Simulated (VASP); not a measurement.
# BaMg2Sb2 (series) (P-3m1) in VASP: notebook

One crystal, BaMg2Sb2 (series), is run at these levels: PBEsol; tasks: single point.

All numbers are computed with VASP 6.6.1; they aren't measurements. Logs are shortened: lines on timing, memory, paths and dates and some standing lists are left out, and cuts for length are marked.

## (1) The structure

Symmetry: P-3m1, No. 164, trigonal system. The conventional cell has a = 4.770 Å, b = 4.770 Å, c = 8.100 Å, α = 90.00°, β = 90.00°, γ = 120.00°. Around Ba (site symmetry -3m) lie 6 Sb at 3.51 Å. Mg (site symmetry 3m) has 4 Sb at 2.89 Å as nearest neighbours. Sb (site symmetry 3m) has 4 Mg at 2.89 Å as nearest neighbours.

## (2) Single point, PBEsol

INCAR

```
SYSTEM = BaMg2Sb2
PREC     = Accurate       ! precision mode
ENCUT    = 520            ! plane-wave cutoff, eV
EDIFF    = 1E-6           ! SCF threshold, eV
ISMEAR   = 0              ! smearing method
SIGMA    = 0.02           ! smearing width, eV
LREAL    = .FALSE.        ! projectors in reciprocal space
LASPH    = .TRUE.         ! aspherical terms in the spheres
NELM     = 100            ! most SCF steps
ALGO     = Fast           ! electronic algorithm
ISIF     = 2              ! what is computed and relaxed
LWAVE    = .FALSE.        ! write WAVECAR
LCHARG   = .FALSE.        ! write CHGCAR
GGA      = PS             ! functional
NBANDS   = 20             ! bands
```

KPOINTS

```
regular mesh
0
G
  9 9 4
  0 0 0
```

POSCAR

```
BaMg2Sb2
1.0
    4.7700000000      0.0000000000      0.0000000000
   -2.3850000000      4.1309411761      0.0000000000
    0.0000000000      0.0000000000      8.1000000000
Ba Mg Sb
1 2 2
Direct
    0.0000000000      0.0000000000      0.0000000000
    0.3333333333      0.6666666667      0.6247000000
    0.6666666667      0.3333333333      0.3753000000
    0.3333333333      0.6666666667      0.2680000000
    0.6666666667      0.3333333333      0.7320000000
```

Potentials or basis: VASP PAW PBE potentials, release 64 (Ba_sv, Mg, Sb).

Started as:

```bash
$ cat potpaw_PBE.64/Ba_sv/POTCAR potpaw_PBE.64/Mg/POTCAR potpaw_PBE.64/Sb/POTCAR > POTCAR
$ mpirun -np 1 vasp_std > vasp.out
```

OUTCAR:

```text
SYSTEM = BaMg2Sb2
   PREC = Accurate
   ENCUT = 520
   EDIFF = 1E-6
   ISMEAR = 0
   LREAL = .FALSE.
   LASPH = .TRUE.
   NELM = 100
   ISIF = 2
   GGA = PS

 ion  position               nearest neighbor table
   1  0.000  0.000  0.000-   4 3.51   5 3.51   5 3.51   4 3.51   5 3.51   4 3.51   2 4.10   3 4.10
                             2 4.10   3 4.10   3 4.10   2 4.10
   2  0.333  0.667  0.625-   5 2.89   5 2.89   5 2.89   4 2.89   3 3.42   3 3.42   3 3.42   1 4.10
                             1 4.10   1 4.10
   3  0.667  0.333  0.375-   4 2.89   4 2.89   4 2.89   5 2.89   2 3.42   2 3.42   2 3.42   1 4.10
                             1 4.10   1 4.10
   4  0.333  0.667  0.268-   3 2.89   3 2.89   3 2.89   2 2.89   1 3.51   1 3.51   1 3.51
   5  0.667  0.333  0.732-   2 2.89   2 2.89   2 2.89   3 2.89   1 3.51   1 3.51   1 3.51

  LATTYP: Found a hexagonal cell.
 ALAT       =     4.7700000000
 C/A-ratio  =     1.6981132075

  Lattice vectors:

 A1 = (   4.7700000000,   0.0000000000,   0.0000000000)
 A2 = (  -2.3850000000,   4.1309411761,   0.0000000000)
 A3 = (   0.0000000000,   0.0000000000,   8.1000000000)

Analysis of symmetry for initial positions (statically):
=====================================================================
 Subroutine PRICEL returns:
 Original cell was already a primitive cell.

 Routine SETGRP: Setting up the symmetry group for a
 hexagonal supercell.

 Subroutine GETGRP returns: Found 12 space group operations
 (whereof 12 operations were pure point group operations)
 out of a pool of 24 trial point group operations.

The static configuration has the point symmetry D_3d.

Analysis of symmetry for dynamics (positions and initial velocities):
=====================================================================
 Subroutine PRICEL returns:
 Original cell was already a primitive cell.

 Routine SETGRP: Setting up the symmetry group for a
 hexagonal supercell.

 Subroutine GETGRP returns: Found 12 space group operations
 (whereof 12 operations were pure point group operations)
 out of a pool of 24 trial point group operations.

The dynamic configuration has the point symmetry D_3d.

 Subroutine INISYM returns: Found 12 space group operations
 (whereof 12 operations are pure point group operations),
 and found     1 'primitive' translations

----------------------------------------------------------------------------------------

                                     Primitive cell

  volume of cell :     159.6072

  direct lattice vectors                    reciprocal lattice vectors
     4.770000000  0.000000000  0.000000000     0.209643606  0.121037792  0.000000000
    -2.385000000  4.130941176  0.000000000     0.000000000  0.242075585  0.000000000
     0.000000000  0.000000000  8.100000000     0.000000000  0.000000000  0.123456790

  length of vectors
     4.770000000  4.770000000  8.100000000     0.242075585  0.242075585  0.123456790

  position of ions in fractional coordinates (direct lattice)
     0.000000000  0.000000000  0.000000000
     0.333333333  0.666666667  0.624700000
     0.666666667  0.333333333  0.375300000
     0.333333333  0.666666667  0.268000000
     0.666666667  0.333333333  0.732000000

  ion indices of the primitive-cell ions
   primitive index   ion index
                 1           1
                 2           2
                 3           3
                 4           4
                 5           5

----------------------------------------------------------------------------------------

 KPOINTS: regular mesh

Automatic generation of k-mesh.
 Grid dimensions read from file:
 generate k-points for:    9    9    4

 Generating k-lattice:

  Cartesian coordinates                     Fractional coordinates (reciprocal lattice)
     0.023293734  0.013448644  0.000000000     0.111111111  0.000000000  0.000000000
     0.000000000  0.026897287  0.000000000     0.000000000  0.111111111  0.000000000
     0.000000000  0.000000000  0.030864198     0.000000000  0.000000000  0.250000000

  Length of vectors
     0.026897287  0.026897287  0.030864198

  Shift w.r.t. Gamma in fractional coordinates (k-lattice)
     0.000000000  0.000000000  0.000000000

 Subroutine IBZKPT returns following result:
 ===========================================

 Found     43 irreducible k-points:

 Following reciprocal coordinates:
            Coordinates               Weight
  0.000000  0.000000  0.000000      1.000000
  0.111111  0.000000  0.000000      6.000000
  0.222222 -0.000000  0.000000      6.000000
  0.333333 -0.000000  0.000000      6.000000
  0.444444 -0.000000  0.000000      6.000000
  0.111111  0.111111  0.000000      6.000000
[... 16 lines left out ...]
  0.222222  0.111111  0.250000     12.000000
 -0.111111  0.333333  0.250000     12.000000
 [... further k-points ...]
   k-points           NKPTS =     43   k-points in BZ     NKDIM =     43   number of bands    NBANDS=     20
   number of dos      NEDOS =    301   number of ions     NIONS =      5
   total plane-waves  NPLWV =  77760
   dimension x,y,z NGX =    36 NGY =   36 NGZ =   60
   dimension x,y,z NGXF=    72 NGYF=   72 NGZF=  120
   ions per type =               1   2   2
   NGX,Y,Z   is equivalent  to a cutoff of  12.55, 12.55, 12.31 a.u.
   NGXF,Y,Z  is equivalent  to a cutoff of  25.09, 25.09, 24.63 a.u.
 SYSTEM =  BaMg2Sb2
   PREC   = accura    normal or accurate (medium, high low for compatibility)
   ISTART =      0    job   : 0-new  1-cont  2-samecut
   ICHARG =      2    charge: 1-file 2-atom 10-const
   ISPIN  =      1    spin polarized calculation?
   LNONCOLLINEAR =      F non collinear calculations
   LSORBIT =      F    spin-orbit coupling
   LASPH  =      T    aspherical Exc in radial PAW
   ENCUT  =  520.0 eV  38.22 Ry    6.18 a.u.   8.87  8.87 15.06*2*pi/ulx,y,z
   NELM   =    100;   NELMIN=  2; NELMDL= -5     # of ELM steps
   EDIFF  = 0.1E-05   stopping-criterion for ELM
   LREAL  =      F    real-space projection
   EDIFFG = 0.1E-04   stopping-criterion for IOM
   NSW    =      0    number of steps for IOM
   IBRION =     -1    ionic relax: 0-MD 1-quasi-New 2-CG
   NFREE  =      0    steps in history (QN), initial steepest desc. (CG)
   ISIF   =      2    stress and relaxation
   ISYM   =      2    0-nonsym 1-usesym 2-fastsym
   POTIM  = 0.5000    time-step for ionic-motion
   TEBEG  =    0.0;   TEEND  =   0.0 temperature during run
   PSTRESS=    0.0 pullay stress
   NELECT =      24.0000    total number of electrons
   NUPDOWN=      -1.0000    fix difference up-down
   EMIN   =  10.00;   EMAX   =-10.00  energy-range for DOS
   EFERMI =   0.00;   METHOD = LEGACY
   ISMEAR =     0;   SIGMA  =   0.02  broadening in eV -4-tet -1-fermi 0-gaus
   EFERMI_NEDOS =   21; number of points for ismear=-14 and -15
   IALGO  =     68    algorithm
   IMIX   =      4    mixing-type and parameters
     AMIX     =   0.40;   BMIX     =  1.00
     AMIX_MAG =   1.60;   BMIX_MAG =  1.00
  volume/ion in A,a.u.               =      31.92       215.42
  Fermi-wavevector in a.u.,A,eV,Ry     =   0.870551  1.645104 10.311309  0.757860
  Thomas-Fermi vector in A             =   1.989533
   LORBIT       =      0    0 simple, 1 ext, 2 COOP (PROOUT), +10 PAW based schemes
   GGA     = PS    functional components
   LHFCALC =     F    Hartree Fock is set to
   AEXX    =    0.0000 exact exchange contribution
   IVDW    =     0    specifies the selected vdW correction
   LEPSILON=     F    determine dielectric tensor
   LRPA    =     F    only Hartree local field effects (RPA)
 non-spin polarized calculation
 RMM-DIIS sequential band-by-band and
 Gauss-broadening in eV      SIGMA  =   0.02
  energy-cutoff  :      520.00
  volume of cell :      159.61
 maximum number of plane-waves:      4335
   NGX = 17   NGY = 17   NGZ = 31

 number of electron      23.9999998 magnetization

 Free energy of the ion-electron system (eV)
  ---------------------------------------------------
  ext. energy  EPLUGINS =         0.00000000
  ---------------------------------------------------
  free energy    TOTEN  =       -18.55942990 eV

  energy without entropy =      -18.55942990  energy(sigma->0) =      -18.55942990

 E-fermi :   3.4889     XC(G=0):  -8.6660

 val. band max:        3.3161665866   @ k =   0.0000   0.0000   0.0000
 cond. band min:       4.0970172509   @ k =   0.4444  -0.0000   0.0000
 fundamental gap:      0.7808506643
 Fermi energy:         3.4889229955

 k-point     1 :       0.0000    0.0000    0.0000
  band No.  band energies     occupation
      1     -24.3503      2.00000
      2      -9.7283      2.00000
      3      -9.4911      2.00000
      4      -9.4911      2.00000
      5      -5.9398      2.00000
      6      -4.9011      2.00000
[... 12 lines left out ...]
     19       6.2891      0.00000
     20       7.2562      0.00000

 k-point     2 :       0.1111    0.0000    0.0000
  band No.  band energies     occupation
      1     -24.3486      2.00000
      2      -9.7145      2.00000
      3      -9.5295      2.00000
      4      -9.4980      2.00000
      5      -5.8568      2.00000
      6      -4.8996      2.00000
[... 12 lines left out ...]
     19       6.6453      0.00000
     20       7.1470      0.00000

 k-point     3 :       0.2222   -0.0000    0.0000
  band No.  band energies     occupation
      1     -24.3445      2.00000
      2      -9.6806      2.00000
      3      -9.6210      2.00000
      4      -9.5154      2.00000
      5      -5.6343      2.00000
      6      -4.8977      2.00000
[... 12 lines left out ...]
     19       7.2611      0.00000
     20       8.1805      0.00000

 k-point     4 :       0.3333   -0.0000    0.0000
  band No.  band energies     occupation
      1     -24.3397      2.00000
      2      -9.7256      2.00000
      3      -9.6343      2.00000
      4      -9.5349      2.00000
      5      -5.3449      2.00000
      6      -4.9060      2.00000
[... 429 lines left out ...]
 k-point    23 :       0.2222    0.1111    0.2500
  band No.  band energies     occupation
      1     -24.3413      2.00000
      2      -9.6821      2.00000
      3      -9.6507      2.00000
      4      -9.5393      2.00000
      5      -5.3862      2.00000
      6      -4.9707      2.00000
[... 12 lines left out ...]
     19       7.5946      0.00000
     20       7.9839      0.00000

 k-point    24 :      -0.1111    0.3333    0.2500
  band No.  band energies     occupation
      1     -24.3413      2.00000
      2      -9.6809      2.00000
      3      -9.6517      2.00000
      4      -9.5393      2.00000
      5      -5.4340      2.00000
      6      -4.9055      2.00000
[... 12 lines left out ...]
     19       7.6357      0.00000
     20       8.2027      0.00000

 [... further k-points ...]

------------------------ aborting loop because EDIFF is reached ----------------------------------------

  FORCE on cell =-STRESS in cart. coord.  units (eV):
  Direction    XX          YY          ZZ          XY          YZ          ZX
  --------------------------------------------------------------------------------------
  -------------------------------------------------------------------------------------
  Total       -0.0983630     -0.0983630      0.0062532      0.0000000      0.0000000      0.0000000
  in kB       -0.9873932     -0.9873932      0.0627709      0.0000000      0.0000000      0.0000000
  external PRESSURE =      -0.6373385 kB  Pullay stress =       0.0000000 kB

 VOLUME and BASIS-vectors are now :
 -----------------------------------------------------------------------------
  energy-cutoff  :      520.00
  volume of cell :      159.61
      direct lattice vectors                 reciprocal lattice vectors
     4.770000000  0.000000000  0.000000000     0.209643606  0.121037792  0.000000000
    -2.385000000  4.130941176  0.000000000     0.000000000  0.242075585  0.000000000
     0.000000000  0.000000000  8.100000000     0.000000000  0.000000000  0.123456790

 POSITION                                       TOTAL-FORCE (eV/Angst)
 -----------------------------------------------------------------------------------
      0.00000      0.00000      0.00000        -0.000000      0.000000      0.000000
     -0.00000      2.75396      5.06007         0.000000      0.000000      0.008954
      2.38500      1.37698      3.03993        -0.000000     -0.000000     -0.008954
     -0.00000      2.75396      2.17080         0.000000     -0.000000     -0.100693
      2.38500      1.37698      5.92920        -0.000000      0.000000      0.100693
 -----------------------------------------------------------------------------------
    total drift:                                0.000000      0.000000     -0.000000

  FREE ENERGIE OF THE ION-ELECTRON SYSTEM (eV)
  ---------------------------------------------------
  free  energy   TOTEN  =       -18.5594299037 eV

  energy  without entropy=      -18.5594299037  energy(sigma->0) =      -18.55942990
```

Wall time 94 s (1 thread of Intel Xeon Platinum 8559C (Emerald Rapids), shared host); peak memory 0.38 GiB.

Results:

* Free energy: -18.5594 eV
* Pressure: -0.1 GPa
* Largest force: 0.101 eV/Å
* Band gap on the k mesh: 0.78 eV, indirect (least direct gap 1.48 eV)

Forces in eV/Å, atoms in the order of the input:
```
Ba   0.000  0.000  0.000
Mg   0.000  0.000  0.009
Mg   0.000  0.000 -0.009
Sb   0.000  0.000 -0.101
Sb   0.000  0.000  0.101
```

Stress tensor (GPa, compression positive):
```
-0.10  0.00  0.00
 0.00 -0.10  0.00
 0.00  0.00  0.01
```

Levels at points of the mesh, in eV from the valence-band top:
```
           k point  band 9  band 10  band 11  band 12  band 13  band 14  band 15  band 16
(0.00, 0.00, 0.00)   -1.00    -0.04     0.00     0.00     1.48     1.53     2.09     2.63
(0.00, 0.00, 0.50)   -0.66    -0.66    -0.54    -0.54     1.40     2.31     2.41     2.41
```

Caveat: the PAW data sets were made with another functional, which shifts forces and pressure a little; spin-orbit coupling is left out, which moves the levels of the heavy elements; an odd mesh through Γ misses points on the zone boundary, where band edges often lie.

(Part 1 of 2 ends here.)
